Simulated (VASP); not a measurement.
# TiPd (Pm-3m) in VASP: a series of runs

Runs on TiPd. Level: PBEsol. Tasks: single point.

All numbers are computed with VASP 6.6.1; they aren't measurements. Logs are shortened: lines on timing, memory, paths and dates and some standing lists are left out, and cuts for length are marked.

**1. The cell of the first run**

Symmetry: Pm-3m, No. 221, cubic system. The conventional cell has a = 3.180 Å, b = 3.180 Å, c = 3.180 Å, α = 90.00°, β = 90.00°, γ = 90.00°. Ti (site symmetry m-3m) has 8 Pd at 2.75 Å and 6 Ti at 3.18 Å within 3.6 Å. Pd (site symmetry m-3m) has 8 Ti at 2.75 Å and 6 Pd at 3.18 Å within 3.6 Å.

**2. Single point, PBEsol**

Input file INCAR:

```
  PREC = Accurate
  ENCUT = 520
  EDIFF = 1E-6
  ISMEAR = -1
  SIGMA = 0.3
  LREAL = False
  LASPH = True
  NELM = 60
  ALGO = Normal
  ISIF = 2
  LWAVE = False
  LCHARG = True
  GGA = PS
  LELF = True
  LVHAR = True
  NBANDS = 18
```

Input file KPOINTS:

```
Automatic mesh
0
Gamma
  9 9 9
```

Input file POSCAR:

```
TiPd
1.0
    3.1800000000      0.0000000000      0.0000000000
    0.0000000000      3.1800000000      0.0000000000
    0.0000000000      0.0000000000      3.1800000000
Ti Pd
1 1
Direct
    0.5000000000      0.5000000000      0.5000000000
    0.0000000000      0.0000000000      0.0000000000
```

Potentials or basis: VASP PAW PBE potentials, release 64 (Ti_sv, Pd).

The run is started by

```bash
$ cat potpaw_PBE.64/Ti_sv/POTCAR potpaw_PBE.64/Pd/POTCAR > POTCAR
$ mpirun -np 1 vasp_std > vasp.out
```

OUTCAR:

```text
PREC = Accurate
   ENCUT = 520
   EDIFF = 1E-6
   ISMEAR = -1
   LREAL = False
   LASPH = True
   NELM = 60
   ISIF = 2
   GGA = PS

 ion  position               nearest neighbor table
   1  0.500  0.500  0.500-   2 2.75   2 2.75   2 2.75   2 2.75   2 2.75   2 2.75   2 2.75   2 2.75

   2  0.000  0.000  0.000-   1 2.75   1 2.75   1 2.75   1 2.75   1 2.75   1 2.75   1 2.75   1 2.75

  LATTYP: Found a simple cubic cell.
 ALAT       =     3.1800000000

  Lattice vectors:

 A1 = (   3.1800000000,   0.0000000000,   0.0000000000)
 A2 = (   0.0000000000,   3.1800000000,   0.0000000000)
 A3 = (   0.0000000000,   0.0000000000,   3.1800000000)

Analysis of symmetry for initial positions (statically):
=====================================================================
 Subroutine PRICEL returns:
 Original cell was already a primitive cell.

 Routine SETGRP: Setting up the symmetry group for a
 simple cubic supercell.

 Subroutine GETGRP returns: Found 48 space group operations
 (whereof 48 operations were pure point group operations)
 out of a pool of 48 trial point group operations.

The static configuration has the point symmetry O_h .

Analysis of symmetry for dynamics (positions and initial velocities):
=====================================================================
 Subroutine PRICEL returns:
 Original cell was already a primitive cell.

 Routine SETGRP: Setting up the symmetry group for a
 simple cubic supercell.

 Subroutine GETGRP returns: Found 48 space group operations
 (whereof 48 operations were pure point group operations)
 out of a pool of 48 trial point group operations.

The dynamic configuration has the point symmetry O_h .

 Subroutine INISYM returns: Found 48 space group operations
 (whereof 48 operations are pure point group operations),
 and found     1 'primitive' translations

----------------------------------------------------------------------------------------

                                     Primitive cell

  volume of cell :      32.1574

  direct lattice vectors                    reciprocal lattice vectors
     3.180000000  0.000000000  0.000000000     0.314465409  0.000000000  0.000000000
     0.000000000  3.180000000  0.000000000     0.000000000  0.314465409  0.000000000
     0.000000000  0.000000000  3.180000000     0.000000000  0.000000000  0.314465409

  length of vectors
     3.180000000  3.180000000  3.180000000     0.314465409  0.314465409  0.314465409

  position of ions in fractional coordinates (direct lattice)
     0.500000000  0.500000000  0.500000000
     0.000000000  0.000000000  0.000000000

  ion indices of the primitive-cell ions
   primitive index   ion index
                 1           1
                 2           2

----------------------------------------------------------------------------------------

 KPOINTS: Automatic mesh

Automatic generation of k-mesh.
 Grid dimensions read from file:
 generate k-points for:    9    9    9

 Generating k-lattice:

  Cartesian coordinates                     Fractional coordinates (reciprocal lattice)
     0.034940601  0.000000000  0.000000000     0.111111111  0.000000000  0.000000000
     0.000000000  0.034940601  0.000000000     0.000000000  0.111111111  0.000000000
     0.000000000  0.000000000  0.034940601     0.000000000  0.000000000  0.111111111

  Length of vectors
     0.034940601  0.034940601  0.034940601

  Shift w.r.t. Gamma in fractional coordinates (k-lattice)
     0.000000000  0.000000000  0.000000000

 Subroutine IBZKPT returns following result:
 ===========================================

 Found     35 irreducible k-points:

 Following reciprocal coordinates:
            Coordinates               Weight
  0.000000  0.000000  0.000000      1.000000
  0.111111  0.000000  0.000000      6.000000
  0.222222  0.000000  0.000000      6.000000
  0.333333  0.000000  0.000000      6.000000
  0.444444  0.000000  0.000000      6.000000
  0.111111  0.111111  0.000000     12.000000
[... 16 lines left out ...]
  0.333333  0.333333  0.111111     24.000000
  0.444444  0.333333  0.111111     48.000000
 [... further k-points ...]
   k-points           NKPTS =     35   k-points in BZ     NKDIM =     35   number of bands    NBANDS=     18
   number of dos      NEDOS =    301   number of ions     NIONS =      2
   total plane-waves  NPLWV =  13824
   dimension x,y,z NGX =    24 NGY =   24 NGZ =   24
   dimension x,y,z NGXF=    48 NGYF=   48 NGZF=   48
   ions per type =               1   1
   NGX,Y,Z   is equivalent  to a cutoff of  12.55, 12.55, 12.55 a.u.
   NGXF,Y,Z  is equivalent  to a cutoff of  25.09, 25.09, 25.09 a.u.
 SYSTEM =  unknown system
   PREC   = accura    normal or accurate (medium, high low for compatibility)
   ISTART =      0    job   : 0-new  1-cont  2-samecut
   ICHARG =      2    charge: 1-file 2-atom 10-const
   ISPIN  =      1    spin polarized calculation?
   LNONCOLLINEAR =      F non collinear calculations
   LSORBIT =      F    spin-orbit coupling
   LASPH  =      T    aspherical Exc in radial PAW
   ENCUT  =  520.0 eV  38.22 Ry    6.18 a.u.   5.91  5.91  5.91*2*pi/ulx,y,z
   NELM   =     60;   NELMIN=  2; NELMDL= -5     # of ELM steps
   EDIFF  = 0.1E-05   stopping-criterion for ELM
   LREAL  =      F    real-space projection
   EDIFFG = 0.1E-04   stopping-criterion for IOM
   NSW    =      0    number of steps for IOM
   IBRION =     -1    ionic relax: 0-MD 1-quasi-New 2-CG
   NFREE  =      0    steps in history (QN), initial steepest desc. (CG)
   ISIF   =      2    stress and relaxation
   ISYM   =      2    0-nonsym 1-usesym 2-fastsym
   POTIM  = 0.5000    time-step for ionic-motion
   TEBEG  =    0.0;   TEEND  =   0.0 temperature during run
   PSTRESS=    0.0 pullay stress
   NELECT =      22.0000    total number of electrons
   NUPDOWN=      -1.0000    fix difference up-down
   EMIN   =  10.00;   EMAX   =-10.00  energy-range for DOS
   EFERMI =   0.00;   METHOD = LEGACY
   ISMEAR =    -1;   SIGMA  =   0.30  broadening in eV -4-tet -1-fermi 0-gaus
   EFERMI_NEDOS =   21; number of points for ismear=-14 and -15
   IALGO  =     38    algorithm
   IMIX   =      4    mixing-type and parameters
     AMIX     =   0.40;   BMIX     =  1.00
     AMIX_MAG =   1.60;   BMIX_MAG =  1.00
  volume/ion in A,a.u.               =      16.08       108.50
  Fermi-wavevector in a.u.,A,eV,Ry     =   1.442520  2.725968 28.311885  2.080865
  Thomas-Fermi vector in A             =   2.561031
   LORBIT       =      0    0 simple, 1 ext, 2 COOP (PROOUT), +10 PAW based schemes
   GGA     = PS    functional components
   LHFCALC =     F    Hartree Fock is set to
   AEXX    =    0.0000 exact exchange contribution
   IVDW    =     0    specifies the selected vdW correction
   LEPSILON=     F    determine dielectric tensor
   LRPA    =     F    only Hartree local field effects (RPA)
 non-spin polarized calculation
  energy-cutoff  :      520.00
  volume of cell :       32.16
 maximum number of plane-waves:       883
 NGX is ok and might be reduce to    24
   NGX = 11   NGY = 11   NGZ = 11

 number of electron      21.9999991 magnetization

 Free energy of the ion-electron system (eV)
  ---------------------------------------------------
  ext. energy  EPLUGINS =         0.00000000
  ---------------------------------------------------
  free energy    TOTEN  =       -15.65157138 eV

  energy without entropy =      -14.87163036  energy(sigma->0) =      -15.26160087

 E-fermi :   9.4481     XC(G=0): -12.4405

 val. band max:        9.4326113101   @ k =   0.3333   0.1111   0.1111
 cond. band min:       9.4489806656   @ k =   0.4444   0.4444   0.1111
 fundamental gap:      0.0163693555
 Fermi energy:         9.4481398510

 k-point     1 :       0.0000    0.0000    0.0000
  band No.  band energies     occupation
      1     -47.6716      2.00000
      2     -23.9295      2.00000
      3     -23.9295      2.00000
      4     -23.9295      2.00000
      5       2.1673      2.00000
      6       4.3897      2.00000
[... 10 lines left out ...]
     17      17.4104      0.00000
     18      17.4104      0.00000

 k-point     2 :       0.1111    0.0000    0.0000
  band No.  band energies     occupation
      1     -47.6698      2.00000
      2     -23.9488      2.00000
      3     -23.9284      2.00000
      4     -23.9284      2.00000
      5       2.3890      2.00000
      6       4.4706      2.00000
[... 10 lines left out ...]
     17      17.9741      0.00000
     18      17.9741      0.00000

 k-point     3 :       0.2222    0.0000    0.0000
  band No.  band energies     occupation
      1     -47.6654      2.00000
      2     -23.9973      2.00000
      3     -23.9257      2.00000
      4     -23.9257      2.00000
      5       3.0140      2.00000
      6       4.6934      2.00000
[... 10 lines left out ...]
     17      19.3869      0.00000
     18      19.3869      0.00000

 k-point     4 :       0.3333    0.0000    0.0000
  band No.  band energies     occupation
      1     -47.6603      2.00000
      2     -24.0521      2.00000
      3     -23.9226      2.00000
      4     -23.9226      2.00000
      5       3.8781      2.00000
      6       4.9894      2.00000
[... 375 lines left out ...]
      4     -23.9317      2.00000
      5       4.8034      2.00000
      6       5.0316      2.00000
[... 10 lines left out ...]
     17      19.1206      0.00000
     18      20.8622      0.00000

 k-point    23 :       0.3333    0.3333    0.1111
  band No.  band energies     occupation
      1     -47.6488      2.00000
      2     -24.0365      2.00000
      3     -24.0312      2.00000
      4     -23.9298      2.00000
      5       4.5575      2.00000
      6       4.9495      2.00000
[... 10 lines left out ...]
     17      16.9461      0.00000
     18      20.5711      0.00000

 k-point    24 :       0.4444    0.3333    0.1111
  band No.  band energies     occupation
      1     -47.6459      2.00000
      2     -24.0666      2.00000
      3     -24.0292      2.00000
      4     -23.9267      2.00000
      5       4.5496      2.00000
      6       4.8419      2.00000
[... 10 lines left out ...]
     17      17.4791      0.00000
     18      19.0169      0.00000

 [... further k-points ...]

------------------------ aborting loop because EDIFF is reached ----------------------------------------

  FORCE on cell =-STRESS in cart. coord.  units (eV):
  Direction    XX          YY          ZZ          XY          YZ          ZX
  --------------------------------------------------------------------------------------
  -------------------------------------------------------------------------------------
  Total       -1.0631444     -1.0631444     -1.0631444     -0.0000000     -0.0000000     -0.0000000
  in kB      -52.9689662    -52.9689662    -52.9689662     -0.0000000     -0.0000000     -0.0000000
  external PRESSURE =     -52.9689662 kB  Pullay stress =       0.0000000 kB

 VOLUME and BASIS-vectors are now :
 -----------------------------------------------------------------------------
  energy-cutoff  :      520.00
  volume of cell :       32.16
      direct lattice vectors                 reciprocal lattice vectors
     3.180000000  0.000000000  0.000000000     0.314465409  0.000000000  0.000000000
     0.000000000  3.180000000  0.000000000     0.000000000  0.314465409  0.000000000
     0.000000000  0.000000000  3.180000000     0.000000000  0.000000000  0.314465409

 POSITION                                       TOTAL-FORCE (eV/Angst)
 -----------------------------------------------------------------------------------
      1.59000      1.59000      1.59000         0.000000      0.000000      0.000000
      0.00000      0.00000      0.00000         0.000000      0.000000      0.000000
 -----------------------------------------------------------------------------------
    total drift:                                0.000000      0.000000     -0.000000

  FREE ENERGIE OF THE ION-ELECTRON SYSTEM (eV)
  ---------------------------------------------------
  free  energy   TOTEN  =       -15.6515713789 eV

  energy  without entropy=      -14.8716303627  energy(sigma->0) =      -15.26160087
```

Run time: 14 s. Hardware: 1 thread of Intel Xeon Platinum 8488C (Sapphire Rapids), shared host; peak memory 0.15 GiB.

What came out:

* Free energy: -15.6516 eV
* Pressure: -5.3 GPa
* Band gap on the k mesh: zero (band 11 reaches 10.01 eV, above the bottom of band 12 at 8.29 eV)

Levels at points of the mesh, in eV from the Fermi level:
```tsv
k point	band 8	band 9	band 10	band 11	band 12	band 13
(0.00, 0.00, 0.00)	-2.97	-2.97	-2.97	0.56	0.56	2.27
```

Caveat: the PAW data sets were made with another functional, which shifts forces and pressure a little.

**3. Single point, PBEsol**

Input file INCAR:

```
SYSTEM = TiPd
ALGO = Normal
EDIFF = 1E-6
ENCUT = 520
GGA = PS
ISIF = 2
ISMEAR = -1
LASPH = .True.
LCHARG = .False.
LREAL = .False.
LWAVE = .False.
NBANDS = 18
NELM = 80
PREC = Accurate
SIGMA = 0.3
```

Input file KPOINTS:

```
k-points
0
Gamma
  9 9 9
  0 0 0
```

POSCAR is that of step 2.

Potentials or basis: VASP PAW PBE potentials, release 64 (Ti_sv, Pd).

The run is started by

```bash
$ cat potpaw_PBE.64/Ti_sv/POTCAR potpaw_PBE.64/Pd/POTCAR > POTCAR
$ mpirun -np 1 vasp_std > vasp.out
```

OUTCAR:

```text
SYSTEM = TiPd
   EDIFF = 1E-6
   ENCUT = 520
   GGA = PS
   ISIF = 2
   ISMEAR = -1
   LASPH = .True.
   LREAL = .False.
   NELM = 80
   PREC = Accurate

 ion  position               nearest neighbor table
   1  0.500  0.500  0.500-   2 2.75   2 2.75   2 2.75   2 2.75   2 2.75   2 2.75   2 2.75   2 2.75

   2  0.000  0.000  0.000-   1 2.75   1 2.75   1 2.75   1 2.75   1 2.75   1 2.75   1 2.75   1 2.75

  LATTYP: Found a simple cubic cell.
 ALAT       =     3.1800000000

  Lattice vectors:

 A1 = (   3.1800000000,   0.0000000000,   0.0000000000)
 A2 = (   0.0000000000,   3.1800000000,   0.0000000000)
 A3 = (   0.0000000000,   0.0000000000,   3.1800000000)

Analysis of symmetry for initial positions (statically):
=====================================================================
 Subroutine PRICEL returns:
 Original cell was already a primitive cell.

 Routine SETGRP: Setting up the symmetry group for a
 simple cubic supercell.

 Subroutine GETGRP returns: Found 48 space group operations
 (whereof 48 operations were pure point group operations)
 out of a pool of 48 trial point group operations.

The static configuration has the point symmetry O_h .
[... 158 lines left out ...]

  energy without entropy =      -14.87163036  energy(sigma->0) =      -15.26160087

 E-fermi :   9.4481     XC(G=0): -12.4405

 val. band max:        9.4326113101   @ k =   0.3333   0.1111   0.1111
 cond. band min:       9.4489806656   @ k =   0.4444   0.4444   0.1111
 fundamental gap:      0.0163693555
 Fermi energy:         9.4481398510

 k-point     1 :       0.0000    0.0000    0.0000
  band No.  band energies     occupation
      1     -47.6716      2.00000
      2     -23.9295      2.00000
      3     -23.9295      2.00000
      4     -23.9295      2.00000
      5       2.1673      2.00000
      6       4.3897      2.00000
[... 481 lines left out ...]
      5       4.5496      2.00000
      6       4.8419      2.00000
[... 10 lines left out ...]
     17      17.4791      0.00000
     18      19.0169      0.00000

 [... further k-points ...]

------------------------ aborting loop because EDIFF is reached ----------------------------------------

  FORCE on cell =-STRESS in cart. coord.  units (eV):
  Direction    XX          YY          ZZ          XY          YZ          ZX
  --------------------------------------------------------------------------------------
  -------------------------------------------------------------------------------------
  Total       -1.0631444     -1.0631444     -1.0631444     -0.0000000     -0.0000000     -0.0000000
  in kB      -52.9689662    -52.9689662    -52.9689662     -0.0000000     -0.0000000     -0.0000000
  external PRESSURE =     -52.9689662 kB  Pullay stress =       0.0000000 kB

 VOLUME and BASIS-vectors are now :
 -----------------------------------------------------------------------------
  energy-cutoff  :      520.00
  volume of cell :       32.16
      direct lattice vectors                 reciprocal lattice vectors
     3.180000000  0.000000000  0.000000000     0.314465409  0.000000000  0.000000000
     0.000000000  3.180000000  0.000000000     0.000000000  0.314465409  0.000000000
     0.000000000  0.000000000  3.180000000     0.000000000  0.000000000  0.314465409

 POSITION                                       TOTAL-FORCE (eV/Angst)
 -----------------------------------------------------------------------------------
      1.59000      1.59000      1.59000         0.000000      0.000000      0.000000
      0.00000      0.00000      0.00000         0.000000      0.000000      0.000000
 -----------------------------------------------------------------------------------
    total drift:                                0.000000      0.000000     -0.000000

  FREE ENERGIE OF THE ION-ELECTRON SYSTEM (eV)
  ---------------------------------------------------
  free  energy   TOTEN  =       -15.6515713789 eV

  energy  without entropy=      -14.8716303627  energy(sigma->0) =      -15.26160087
```

It took 15 s on 1 thread of Intel Xeon Platinum 8488C (Sapphire Rapids), shared host; peak memory 0.15 GiB.

Results:

| Quantity | Value |
| --- | --- |
| Free energy | -15.6516 eV |
| Pressure | -5.3 GPa |
| Band gap on the k mesh | zero (band 11 reaches 10.01 eV, above the bottom of band 12 at 8.29 eV) |

Levels at points of the mesh, in eV from the Fermi level:
```tsv
k point	band 6	band 7	band 8	band 9	band 10	band 11	band 12	band 13	band 14	band 15
(0.00, 0.00, 0.00)	-5.06	-5.06	-2.97	-2.97	-2.97	0.56	0.56	2.27	2.27	2.27
```

Caveat: the PAW data sets were made with another functional, which shifts forces and pressure a little.
